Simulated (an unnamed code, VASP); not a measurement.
# Cross-check of SnO2 between VASP and the unnamed code, part 2 of 2

One calculation is typed for both programs; each brings its own data sets. How far apart do they land? The cell is taken from a series of runs on this material, whose earlier steps may have relaxed, scaled, displaced or heated it; both programs get it as it stands.

VASP 6.6.1 and the unnamed code.

So far: The starting structure; the unnamed code: single point, PBEsol.

### Step 3. VASP: single point, PBEsol

Level of this step: PBEsol, spin-polarised from a ferromagnetic start; plane waves and PAW (Sn_d, O) (VASP).

The same cell, functional, mesh and smearing now go to VASP, with its own data sets.

Lines of VASP's logs that name or quote its potential files are left out.

INCAR

```
SYSTEM = SnO2
PREC = Accurate
ENCUT = 520
EDIFF = 1E-06
NELM = 200
ISMEAR = -1
SIGMA = 0.01
LREAL = Auto
ALGO = Normal
GGA = PS
NELECT = 833
NBANDS = 488
ISPIN = 2
MAGMOM = 0.01 0.01 0.01 0.01 0.01 0.01 0.01 0.01 0.01 0.01 0.01 0.01 0.01 0.01 0.01 0.01 0.01 0.01 0.01 0.01 0.01 0.01 0.01 0.01 0.01 0.01 0.01 0.01 0.01 0.01 0.01 0.01 0 0 0 0 0 0 0 0 0 0 0 0 0 0 0 0 0 0 0 0 0 0 0 0 0 0 0 0 0 0 0 0 0 0 0 0 0 0 0 0 0 0 0 0 0 0 0 0 0 0 0 0 0 0 0 0 0 0 0 0 0 0 0 0
LORBIT = 11
LWAVE = .FALSE.
LCHARG = .FALSE.
ISIF = 2
NUPDOWN = 1
LASPH = .TRUE.
GGA_COMPAT = .FALSE.
NCORE = 2
```

POSCAR

```
SnO2
1.0
    0.0000000000      9.5368018791      6.4248564291
    9.5368018791      0.0000000000      6.4248564291
    9.5368018791      9.5368018791      0.0000000000
Sn O
32 64
Direct
    0.1250000000      0.1250000000      0.1250000000
    0.3750000000      0.3750000000      0.3750000000
[... 3 atom lines left out ...]
    0.3750000000      0.3750000000      0.8750000000
[... 1 atom line left out ...]
    0.2500000000      0.2500000000      0.7500000000
[... 1 atom line left out ...]
    0.3750000000      0.8750000000      0.3750000000
[... 1 atom line left out ...]
    0.2500000000      0.7500000000      0.2500000000
    0.1250000000      0.6250000000      0.6250000000
[... 2 atom lines left out ...]
    0.2500000000      0.7500000000      0.7500000000
[... 1 atom line left out ...]
    0.8750000000      0.3750000000      0.3750000000
[... 1 atom line left out ...]
    0.7500000000      0.2500000000      0.2500000000
    0.6250000000      0.1250000000      0.6250000000
[... 2 atom lines left out ...]
    0.7500000000      0.2500000000      0.7500000000
    0.6250000000      0.6250000000      0.1250000000
[... 2 atom lines left out ...]
    0.7500000000      0.7500000000      0.2500000000
    0.6250000000      0.6250000000      0.6250000000
[... 1 atom line left out ...]
    0.5000000000      0.5000000000      0.5000000000
[... 10 atom lines left out ...]
    0.2783100000      0.4716900000      0.6250000000
[... 1 atom line left out ...]
    0.4716900000      0.2783100000      0.6250000000
[... 1 atom line left out ...]
    0.2500000000      0.2500000000      0.9033100000
[... 1 atom line left out ...]
    0.2500000000      0.2500000000      0.5966900000
[... 2 atom lines left out ...]
    0.2216900000      0.5283100000      0.3750000000
    0.4716900000      0.7783100000      0.1250000000
[... 1 atom line left out ...]
    0.2500000000      0.7500000000      0.4033100000
    0.0000000000      0.5000000000      0.3466900000
[... 3 atom lines left out ...]
    0.2216900000      0.5283100000      0.8750000000
    0.4716900000      0.7783100000      0.6250000000
    0.0000000000      0.5000000000      0.6533100000
[... 1 atom line left out ...]
    0.0000000000      0.5000000000      0.8466900000
    0.2500000000      0.7500000000      0.5966900000
    0.5283100000      0.2216900000      0.3750000000
    0.7783100000      0.4716900000      0.1250000000
[... 3 atom lines left out ...]
    0.7500000000      0.2500000000      0.4033100000
    0.5000000000      0.0000000000      0.3466900000
[... 1 atom line left out ...]
    0.5283100000      0.2216900000      0.8750000000
    0.7783100000      0.4716900000      0.6250000000
[... 2 atom lines left out ...]
    0.5000000000      0.0000000000      0.6533100000
[... 1 atom line left out ...]
    0.5000000000      0.0000000000      0.8466900000
    0.7500000000      0.2500000000      0.5966900000
    0.5283100000      0.7216900000      0.3750000000
[... 1 atom line left out ...]
    0.7216900000      0.5283100000      0.3750000000
[... 1 atom line left out ...]
    0.5000000000      0.5000000000      0.1533100000
    0.7500000000      0.7500000000      0.4033100000
    0.5000000000      0.5000000000      0.3466900000
    0.7500000000      0.7500000000      0.0966900000
[... 4 atom lines left out ...]
    0.5000000000      0.5000000000      0.6533100000
[... 1 atom line left out ...]
    0.5000000000      0.5000000000      0.8466900000
    0.7500000000      0.7500000000      0.5966900000
```

KPOINTS

```
Automatic mesh
0
Gamma
1 1 1
0 0 0
```

The projector-augmented-wave data sets are Sn_d and O (PBE family, release 64).

The run is started by

```sh
> mpirun -np 8 vasp_gam
```

Numbers of over 12 decimals in the logs are rounded to 6 here.

The log of the run:

```text
[banner, memory and clock lines left out]
running    8 mpi-ranks, on    1 nodes
[...]
|                                                                             |
|               ----> ADVICE to this user running VASP <----                  |
|                                                                             |
|     You enforced a specific xc type in the INCAR file but a different       |
|     [... a line on the potential file left out ...]
|     I HOPE YOU KNOW WHAT YOU ARE DOING!                                     |
|                                                                             |

 LDA part: xc-table for (Slater+PW92), standard interpolation
 POSCAR, INCAR and KPOINTS ok, starting setup
[...]
entering main loop
       N       E                     dE             d eps       ncg     rms          rms(c)
DAV:   1     0.247614640408E+05    0.24761E+05   -0.31245E+05  1968   0.311E+03
DAV:   2     0.604783317490E+04   -0.18714E+05   -0.17956E+05  1952   0.958E+02
DAV:   3     0.210894198746E+03   -0.58369E+04   -0.54145E+04  2240   0.387E+02
DAV:   4    -0.664404169386E+03   -0.87530E+03   -0.85242E+03  2240   0.164E+02
DAV:   5    -0.713900379280E+03   -0.49496E+02   -0.48842E+02  2352   0.377E+01BRMIX: very serious problems
 the old and the new charge density differ
 old charge density:   832.00000 new  833.00000
    0.587E+01
DAV:   6    -0.625824269278E+03    0.88076E+02   -0.33960E+02  2952   0.666E+01    0.220E+01
DAV:   7    -0.627773339766E+03   -0.19491E+01   -0.38732E+01  2176   0.895E+00    0.130E+01
DAV:   8    -0.627245445186E+03    0.52789E+00   -0.55074E+00  2544   0.609E+00    0.325E+00
DAV:   9    -0.626957569841E+03    0.28788E+00   -0.17719E+00  2704   0.473E+00    0.779E-01
[...]
DAV:  15    -0.626965158060E+03    0.18770E-05   -0.19080E-05  2264   0.121E-02    0.396E-03
DAV:  16    -0.626965156500E+03    0.15604E-05   -0.86526E-07  1136   0.264E-03    0.184E-03
DAV:  17    -0.626965156811E+03   -0.31137E-06   -0.27018E-07  1088   0.124E-03
   1 F= -.62696516E+03 E0= -.62696516E+03  d E =-.891012E-11  mag=     1.0000
```

OUTCAR, selected parts (step 3):

```text
  FREE ENERGIE OF THE ION-ELECTRON SYSTEM (eV)
  ---------------------------------------------------
  free  energy   TOTEN  =      -626.9651568112 eV

  energy  without entropy=     -626.9651568112  energy(sigma->0) =     -626.96515681

 magnetization (x)
# of ion       s       p       d       tot
------------------------------------------
    1        0.017   0.001   0.000   0.018
    2        0.017   0.001   0.000   0.018
    3        0.017   0.001   0.000   0.018
    4        0.017   0.001   0.000   0.018
    5        0.017   0.001   0.000   0.018
    6        0.017   0.001   0.000   0.018
    7        0.017   0.001   0.000   0.018
    8        0.017   0.001   0.000   0.018
    9        0.017   0.001   0.000   0.018
   10        0.017   0.001   0.000   0.018
   11        0.017   0.001   0.000   0.018
   12        0.017   0.001   0.000   0.018
   13        0.017   0.001   0.000   0.018
[...]
--------------------------------------------------
tot          0.820   0.020   0.013   0.852
```

The run ends at a pressure of 3.46 GPa, with forces up to 0.053 eV/Å.

### Step 4. Differences

Known differences besides the potentials themselves: VASP starts from the moments at which the unnamed code ended; the cutoff is 420 eV in the unnamed code and 520 eV in VASP (PREC = Accurate, projectors in real space); the unnamed code makes its cores anew for this functional, VASP keeps those of its PBE data sets. Total energies have different zeros and are not compared.

The two programs side by side:

```csv
quantity,unnamed code,VASP,difference
"total moment, fixed by the input (μB)",1.00,1.00,0.00
```

Forces on 7 of the 96 atoms, those with the largest forces and the largest differences (eV/Å; atoms numbered as in POSCAR):

```csv
atom,"unnamed code x, y, z","VASP x, y, z"
O58,"0.026, -0.026, 0.000","0.037, -0.037, 0.000"
O59,"-0.026, 0.026, 0.000","-0.037, 0.037, 0.000"
O60,"-0.026, 0.026, 0.000","-0.037, 0.037, 0.000"
O61,"-0.026, -0.026, 0.000","-0.037, -0.037, 0.000"
O62,"-0.026, -0.026, 0.000","-0.037, -0.037, 0.000"
O63,"0.026, 0.026, 0.000","0.037, 0.037, 0.000"
O64,"0.026, 0.026, 0.000","0.037, 0.037, 0.000"
```

The forces differ by 7.4 meV/Å r.m.s., which is 30.0 % of the r.m.s. force of 0.025 eV/Å (both taken over all components). The cell carries a charge of -1 e against a uniform background, so its pressure also hangs on how the neutralising background is counted, and in a defect's cell a gap may be the spacing between its levels.

### Step 5. What came out

```json
{"difference in total moment, fixed by the input (single point, PBEsol)": "0 μB", "r.m.s. force difference (single point, PBEsol)": "7.4 meV/Å"}
```

The r.m.s. force difference is 7.4 meV/Å (single point, PBEsol), within the 12 meV/Å picked in this series as the mark of a large difference. How closely two codes agree says nothing of how well the functional describes the real material.

[Lines on the potential files, build, host, timing and source positions are cut from VASP's logs without a mark.]

[Logs are printed without paths, hosts, clocks, repeated set-up lines and the standing remarks that a program may print on its own settings, such as how far it seeks lower states.]

[Hosts, paths, dates, database ids (printed as entryN), source tags and the programs' standing remarks are cut or masked in the printed files.]

[VASP runs that did not converge can be left out without a line of their own.]
